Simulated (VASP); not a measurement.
# LiC6 (P6/mmm) in VASP: further runs

Runs on LiC6. Level: r2SCAN. Tasks: single point.

Program: VASP 6.6.1. These are calculated values, not measurements. Logs are shortened: lines on timing, memory, paths and dates and some standing lists are left out, and cuts for length are marked.

### Step 1. The cell of the first run

The structure is hexagonal, space group P6/mmm (No. 191). Conventional cell: a = 4.298 Å, b = 4.298 Å, c = 3.584 Å, α = 90.00°, β = 90.00°, γ = 120.00°. Within 3.0 Å of Li (site symmetry 6/mmm) lie 12 C at 2.30 Å. C (site symmetry m2m) has 3 C at 1.43 Å within 1.9 Å.

### Step 2. Single point, r2SCAN (8.19 Å³/atom)

POSCAR

```
LiC6
1.0
    4.2984131171      0.0000000000      0.0000000000
   -2.1492065586      3.7225349554      0.0000000000
    0.0000000000      0.0000000000      3.5836637835
Li C
1 6
Direct
    0.0000000000      0.0000000000      0.0000000000
    0.0000000000      0.3336551060      0.5000000000
    0.6663448940      0.6663448940      0.5000000000
    0.3336551060      0.0000000000      0.5000000000
    0.0000000000      0.6663448940      0.5000000000
    0.3336551060      0.3336551060      0.5000000000
    0.6663448940      0.0000000000      0.5000000000
```

INCAR.step1

```
PREC = Accurate
ENCUT = 520
ISMEAR = 0
SIGMA = 0.1
LREAL = F
LASPH = T
NELM = 80
NBANDS = 22
GGA = PE
ALGO = Normal
EDIFF = 1E-4
LWAVE = T
LCHARG = F
```

INCAR.step2

```
PREC = Accurate
ENCUT = 520
EDIFF = 1E-6
ISMEAR = 0
SIGMA = 0.1
LREAL = F
LASPH = T
NELM = 80
ALGO = Normal
ISIF = 2
LWAVE = F
LCHARG = T
METAGGA = R2SCAN
LMIXTAU = T
LELF = T
LVHAR = T
NBANDS = 22
ISTART = 1
```

KPOINTS

```
Automatic mesh
0
Gamma
  12 12 10
```

Potentials or basis: VASP PAW PBE potentials, release 64 (Li_sv, C).

Run with:

```sh
cat potpaw_PBE.64/Li_sv/POTCAR potpaw_PBE.64/C/POTCAR > POTCAR
cp INCAR.step1 INCAR
mpirun -np 1 vasp_std > vasp.out
cp INCAR.step2 INCAR
mpirun -np 1 vasp_std > vasp.out
```

OUTCAR:

```text
PREC = Accurate
   ENCUT = 520
   EDIFF = 1E-6
   ISMEAR = 0
   LREAL = F
   LASPH = T
   NELM = 80
   ISIF = 2
   METAGGA = R2SCAN
   ISTART = 1

 ion  position               nearest neighbor table
   1  0.000  0.000  0.000-   4 2.30   7 2.30   4 2.30   7 2.30   3 2.30   6 2.30   6 2.30   3 2.30
                             5 2.30   5 2.30   2 2.30   2 2.30
   2  0.000  0.334  0.500-   5 1.43   6 1.43   7 1.43   1 2.30   1 2.30
   3  0.666  0.666  0.500-   6 1.43   5 1.43   7 1.43   1 2.30   1 2.30
   4  0.334  0.000  0.500-   7 1.43   5 1.43   6 1.43   1 2.30   1 2.30
   5  0.000  0.666  0.500-   2 1.43   3 1.43   4 1.43   1 2.30   1 2.30
   6  0.334  0.334  0.500-   3 1.43   2 1.43   4 1.43   1 2.30   1 2.30
   7  0.666  0.000  0.500-   4 1.43   2 1.43   3 1.43   1 2.30   1 2.30

  LATTYP: Found a hexagonal cell.
 ALAT       =     4.2984131171
 C/A-ratio  =     0.8337178596

  Lattice vectors:

 A1 = (   4.2984131171,   0.0000000000,   0.0000000000)
 A2 = (  -2.1492065586,   3.7225349554,   0.0000000000)
 A3 = (   0.0000000000,   0.0000000000,   3.5836637835)

Analysis of symmetry for initial positions (statically):
=====================================================================
 Subroutine PRICEL returns:
 Original cell was already a primitive cell.

 Routine SETGRP: Setting up the symmetry group for a
 hexagonal supercell.

 Subroutine GETGRP returns: Found 24 space group operations
 (whereof 24 operations were pure point group operations)
 out of a pool of 24 trial point group operations.

The static configuration has the point symmetry D_6h.

Analysis of symmetry for dynamics (positions and initial velocities):
=====================================================================
 Subroutine PRICEL returns:
 Original cell was already a primitive cell.

 Routine SETGRP: Setting up the symmetry group for a
 hexagonal supercell.

 Subroutine GETGRP returns: Found 24 space group operations
 (whereof 24 operations were pure point group operations)
 out of a pool of 24 trial point group operations.

The dynamic configuration has the point symmetry D_6h.

 Subroutine INISYM returns: Found 24 space group operations
 (whereof 24 operations are pure point group operations),
 and found     1 'primitive' translations

----------------------------------------------------------------------------------------

                                     Primitive cell

  volume of cell :      57.3422

  direct lattice vectors                    reciprocal lattice vectors
     4.298413117  0.000000000  0.000000000     0.232643995  0.134317073  0.000000000
    -2.149206559  3.722534955  0.000000000     0.000000000  0.268634146  0.000000000
     0.000000000  0.000000000  3.583663784     0.000000000  0.000000000  0.279044034

  length of vectors
     4.298413117  4.298413117  3.583663784     0.268634146  0.268634146  0.279044034

  position of ions in fractional coordinates (direct lattice)
     0.000000000  0.000000000  0.000000000
     0.000000000  0.333655106  0.500000000
     0.666344894  0.666344894  0.500000000
     0.333655106  0.000000000  0.500000000
     0.000000000  0.666344894  0.500000000
     0.333655106  0.333655106  0.500000000
     0.666344894  0.000000000  0.500000000

  ion indices of the primitive-cell ions
   primitive index   ion index
                 1           1
                 2           2
                 3           3
                 4           4
                 5           5
                 6           6
                 7           7

----------------------------------------------------------------------------------------

 KPOINTS: Automatic mesh

Automatic generation of k-mesh.
 Grid dimensions read from file:
 generate k-points for:   12   12   10

 Generating k-lattice:

  Cartesian coordinates                     Fractional coordinates (reciprocal lattice)
     0.019387000  0.011193089  0.000000000     0.083333333  0.000000000  0.000000000
     0.000000000  0.022386179  0.000000000     0.000000000  0.083333333  0.000000000
     0.000000000  0.000000000  0.027904403     0.000000000  0.000000000  0.100000000

  Length of vectors
     0.022386179  0.022386179  0.027904403

  Shift w.r.t. Gamma in fractional coordinates (k-lattice)
     0.000000000  0.000000000  0.000000000

 Subroutine IBZKPT returns following result:
 ===========================================

 Found    114 irreducible k-points:

 Following reciprocal coordinates:
            Coordinates               Weight
  0.000000  0.000000  0.000000      1.000000
  0.083333  0.000000  0.000000      6.000000
  0.166667  0.000000  0.000000      6.000000
  0.250000 -0.000000  0.000000      6.000000
  0.333333 -0.000000  0.000000      6.000000
  0.416667 -0.000000  0.000000      6.000000
[... 16 lines left out ...]
  0.250000 -0.000000  0.100000     12.000000
  0.333333 -0.000000  0.100000     12.000000
 [... further k-points ...]
   k-points           NKPTS =    114   k-points in BZ     NKDIM =    114   number of bands    NBANDS=     22
   number of dos      NEDOS =    301   number of ions     NIONS =      7
   total plane-waves  NPLWV =  28672
   dimension x,y,z NGX =    32 NGY =   32 NGZ =   28
   dimension x,y,z NGXF=    64 NGYF=   64 NGZF=   56
   ions per type =               1   6
   NGX,Y,Z   is equivalent  to a cutoff of  12.38, 12.38, 12.99 a.u.
   NGXF,Y,Z  is equivalent  to a cutoff of  24.75, 24.75, 25.98 a.u.
 SYSTEM =  unknown system
   PREC   = accura    normal or accurate (medium, high low for compatibility)
   ISTART =      1    job   : 0-new  1-cont  2-samecut
   ICHARG =      0    charge: 1-file 2-atom 10-const
   ISPIN  =      1    spin polarized calculation?
   LNONCOLLINEAR =      F non collinear calculations
   LSORBIT =      F    spin-orbit coupling
   LASPH  =      T    aspherical Exc in radial PAW
   ENCUT  =  520.0 eV  38.22 Ry    6.18 a.u.   7.99  7.99  6.66*2*pi/ulx,y,z
   NELM   =     80;   NELMIN=  2; NELMDL=  0     # of ELM steps
   EDIFF  = 0.1E-05   stopping-criterion for ELM
   LREAL  =      F    real-space projection
   EDIFFG = 0.1E-04   stopping-criterion for IOM
   NSW    =      0    number of steps for IOM
   IBRION =     -1    ionic relax: 0-MD 1-quasi-New 2-CG
   NFREE  =      0    steps in history (QN), initial steepest desc. (CG)
   ISIF   =      2    stress and relaxation
   ISYM   =      2    0-nonsym 1-usesym 2-fastsym
   POTIM  = 0.5000    time-step for ionic-motion
   TEBEG  =    0.0;   TEEND  =   0.0 temperature during run
   PSTRESS=    0.0 pullay stress
   NELECT =      27.0000    total number of electrons
   NUPDOWN=      -1.0000    fix difference up-down
   EMIN   =  10.00;   EMAX   =-10.00  energy-range for DOS
   EFERMI =   0.00;   METHOD = LEGACY
   ISMEAR =     0;   SIGMA  =   0.10  broadening in eV -4-tet -1-fermi 0-gaus
   EFERMI_NEDOS =   21; number of points for ismear=-14 and -15
   IALGO  =     38    algorithm
   IMIX   =      4    mixing-type and parameters
     AMIX     =   0.40;   BMIX     =  1.00
     AMIX_MAG =   1.60;   BMIX_MAG =  1.00
  volume/ion in A,a.u.               =       8.19        55.28
  Fermi-wavevector in a.u.,A,eV,Ry     =   1.273615  2.406783 22.069930  1.622094
  Thomas-Fermi vector in A             =   2.406428
   LORBIT       =      0    0 simple, 1 ext, 2 COOP (PROOUT), +10 PAW based schemes
   METAGGA = R2SCAN    functional components
   LHFCALC =     F    Hartree Fock is set to
   AEXX    =    0.0000 exact exchange contribution
   IVDW    =     0    specifies the selected vdW correction
   LEPSILON=     F    determine dielectric tensor
   LRPA    =     F    only Hartree local field effects (RPA)
 non-spin polarized calculation
 Gauss-broadening in eV      SIGMA  =   0.10
  energy-cutoff  :      520.00
  volume of cell :       57.34
 maximum number of plane-waves:      1560
 NGX is ok and might be reduce to    32
   NGX = 15   NGY = 15   NGZ = 13

 number of electron      27.0000010 magnetization

 Free energy of the ion-electron system (eV)
  ---------------------------------------------------
  ext. energy  EPLUGINS =         0.00000000
  ---------------------------------------------------
  free energy    TOTEN  =       -62.26654851 eV

  energy without entropy =      -62.26004188  energy(sigma->0) =      -62.26329520

 E-fermi :   6.6720     XC(G=0): -11.2946

 val. band max:        6.6709780311   @ k =   0.1667   0.0833   0.2000
 cond. band min:       6.6770515472   @ k =   0.1667   0.1667   0.5000
 fundamental gap:      0.0060735160
 Fermi energy:         6.6719500431

 k-point     1 :       0.0000    0.0000    0.0000
  band No.  band energies     occupation
      1     -42.6332      2.00000
      2     -15.5089      2.00000
      3      -8.4509      2.00000
      4      -8.4509      2.00000
      5      -8.1119      2.00000
      6      -8.1119      2.00000
[... 14 lines left out ...]
     21      15.6388      0.00000
     22      16.8200      0.00000

 k-point     2 :       0.0833    0.0000    0.0000
  band No.  band energies     occupation
      1     -42.6332      2.00000
      2     -15.4517      2.00000
      3      -9.1083      2.00000
      4      -8.8608      2.00000
      5      -7.9514      2.00000
      6      -7.6047      2.00000
[... 14 lines left out ...]
     21      15.8434      0.00000
     22      16.5457      0.00000

 k-point     3 :       0.1667    0.0000    0.0000
  band No.  band energies     occupation
      1     -42.6332      2.00000
      2     -15.2805      2.00000
      3     -10.0667      2.00000
      4      -9.3063      2.00000
      5      -8.0933      2.00000
      6      -6.8679      2.00000
[... 14 lines left out ...]
     21      15.9737      0.00000
     22      16.5330      0.00000
[... 476 lines left out ...]
 k-point    23 :       0.2500   -0.0000    0.1000
  band No.  band energies     occupation
      1     -42.6329      2.00000
      2     -14.9842      2.00000
      3     -11.0158      2.00000
      4      -9.6431      2.00000
      5      -8.3265      2.00000
      6      -6.0215      2.00000
[... 14 lines left out ...]
     21      15.3247      0.00000
     22      15.6600      0.00000

 k-point    24 :       0.3333   -0.0000    0.1000
  band No.  band energies     occupation
      1     -42.6328      2.00000
      2     -14.5872      2.00000
      3     -11.9176      2.00000
      4      -9.8962      2.00000
      5      -8.5353      2.00000
      6      -5.0997      2.00000
[... 14 lines left out ...]
     21      14.5398      0.00000
     22      15.9061      0.00000

 [... further k-points ...]

------------------------ aborting loop because EDIFF is reached ----------------------------------------

  FORCE on cell =-STRESS in cart. coord.  units (eV):
  Direction    XX          YY          ZZ          XY          YZ          ZX
  --------------------------------------------------------------------------------------
  -------------------------------------------------------------------------------------
  Total        1.0882908      1.0882908      0.7057353     -0.0000000      0.0000000      0.0000000
  in kB       30.4075429     30.4075429     19.7186981     -0.0000000      0.0000000      0.0000000
  external PRESSURE =      26.8445946 kB  Pullay stress =       0.0000000 kB

 VOLUME and BASIS-vectors are now :
 -----------------------------------------------------------------------------
  energy-cutoff  :      520.00
  volume of cell :       57.34
      direct lattice vectors                 reciprocal lattice vectors
     4.298413117  0.000000000  0.000000000     0.232643995  0.134317073  0.000000000
    -2.149206559  3.722534955  0.000000000     0.000000000  0.268634146  0.000000000
     0.000000000  0.000000000  3.583663784     0.000000000  0.000000000  0.279044034

 POSITION                                       TOTAL-FORCE (eV/Angst)
 -----------------------------------------------------------------------------------
      0.00000      0.00000      0.00000        -0.000000     -0.000000      0.000000
     -0.71709      1.24204      1.79183         0.003164     -0.005480      0.000000
      1.43211      2.48049      1.79183         0.003164      0.005480     -0.000000
      1.43419      0.00000      1.79183        -0.006328     -0.000000     -0.000000
     -1.43211      2.48049      1.79183        -0.003164      0.005480     -0.000000
      0.71709      1.24204      1.79183        -0.003164     -0.005480      0.000000
      2.86423      0.00000      1.79183         0.006328     -0.000000      0.000000
 -----------------------------------------------------------------------------------
    total drift:                                0.000000     -0.000000     -0.000000

  FREE ENERGIE OF THE ION-ELECTRON SYSTEM (eV)
  ---------------------------------------------------
  free  energy   TOTEN  =       -62.2665485109 eV

  energy  without entropy=      -62.2600418842  energy(sigma->0) =      -62.26329520
```

Wall time 7.5 min (1 thread of Intel Xeon Platinum 8259CL at 2.50GHz (Skylake/Cascade Lake), shared host); peak memory 0.24 GiB.

Results:

* Free energy: -62.2665 eV
* Largest force: 0.006 eV/Å
* Band gap on the k mesh: zero (an odd number of electrons rules out a gap without spin polarisation)

Forces on the atoms (eV/Å):
```
Li   0.000  0.000  0.000
C    0.003 -0.005  0.000
C    0.003  0.005  0.000
C   -0.006  0.000  0.000
C   -0.003  0.005  0.000
C   -0.003 -0.005  0.000
C    0.006  0.000  0.000
```

Levels at points of the mesh, in eV from the Fermi level:
```
           k point  band 10  band 11  band 12  band 13  band 14  band 15  band 16  band 17
(0.00, 0.00, 0.00)    -4.56    -4.56    -1.46    -1.46    -1.06    -1.06     2.01     6.82
(0.50, 0.00, 0.00)    -8.03    -7.02    -6.56    -3.72     0.56     3.22     4.76     5.37
(0.00, 0.00, 0.50)    -4.54    -4.54    -3.00    -3.00    -2.19    -2.19     7.08     7.08
(0.50, 0.00, 0.50)    -8.08    -8.00    -7.99    -5.16    -0.67     4.44     4.45     5.89
```

Caveat: the cutoff is under 1.25 times the usual one of these potentials, so pressure, stress and relaxed cells hold a basis-set (Pulay) error; the PAW data sets were made with another functional, which shifts forces and pressure a little; an odd number of electrons without spin polarisation forces a metal; a magnetic or distorted state may lie lower.

[end of part 1 of 2]

The gap in the log of VASP goes by the Fermi energy; the results here count the filled bands.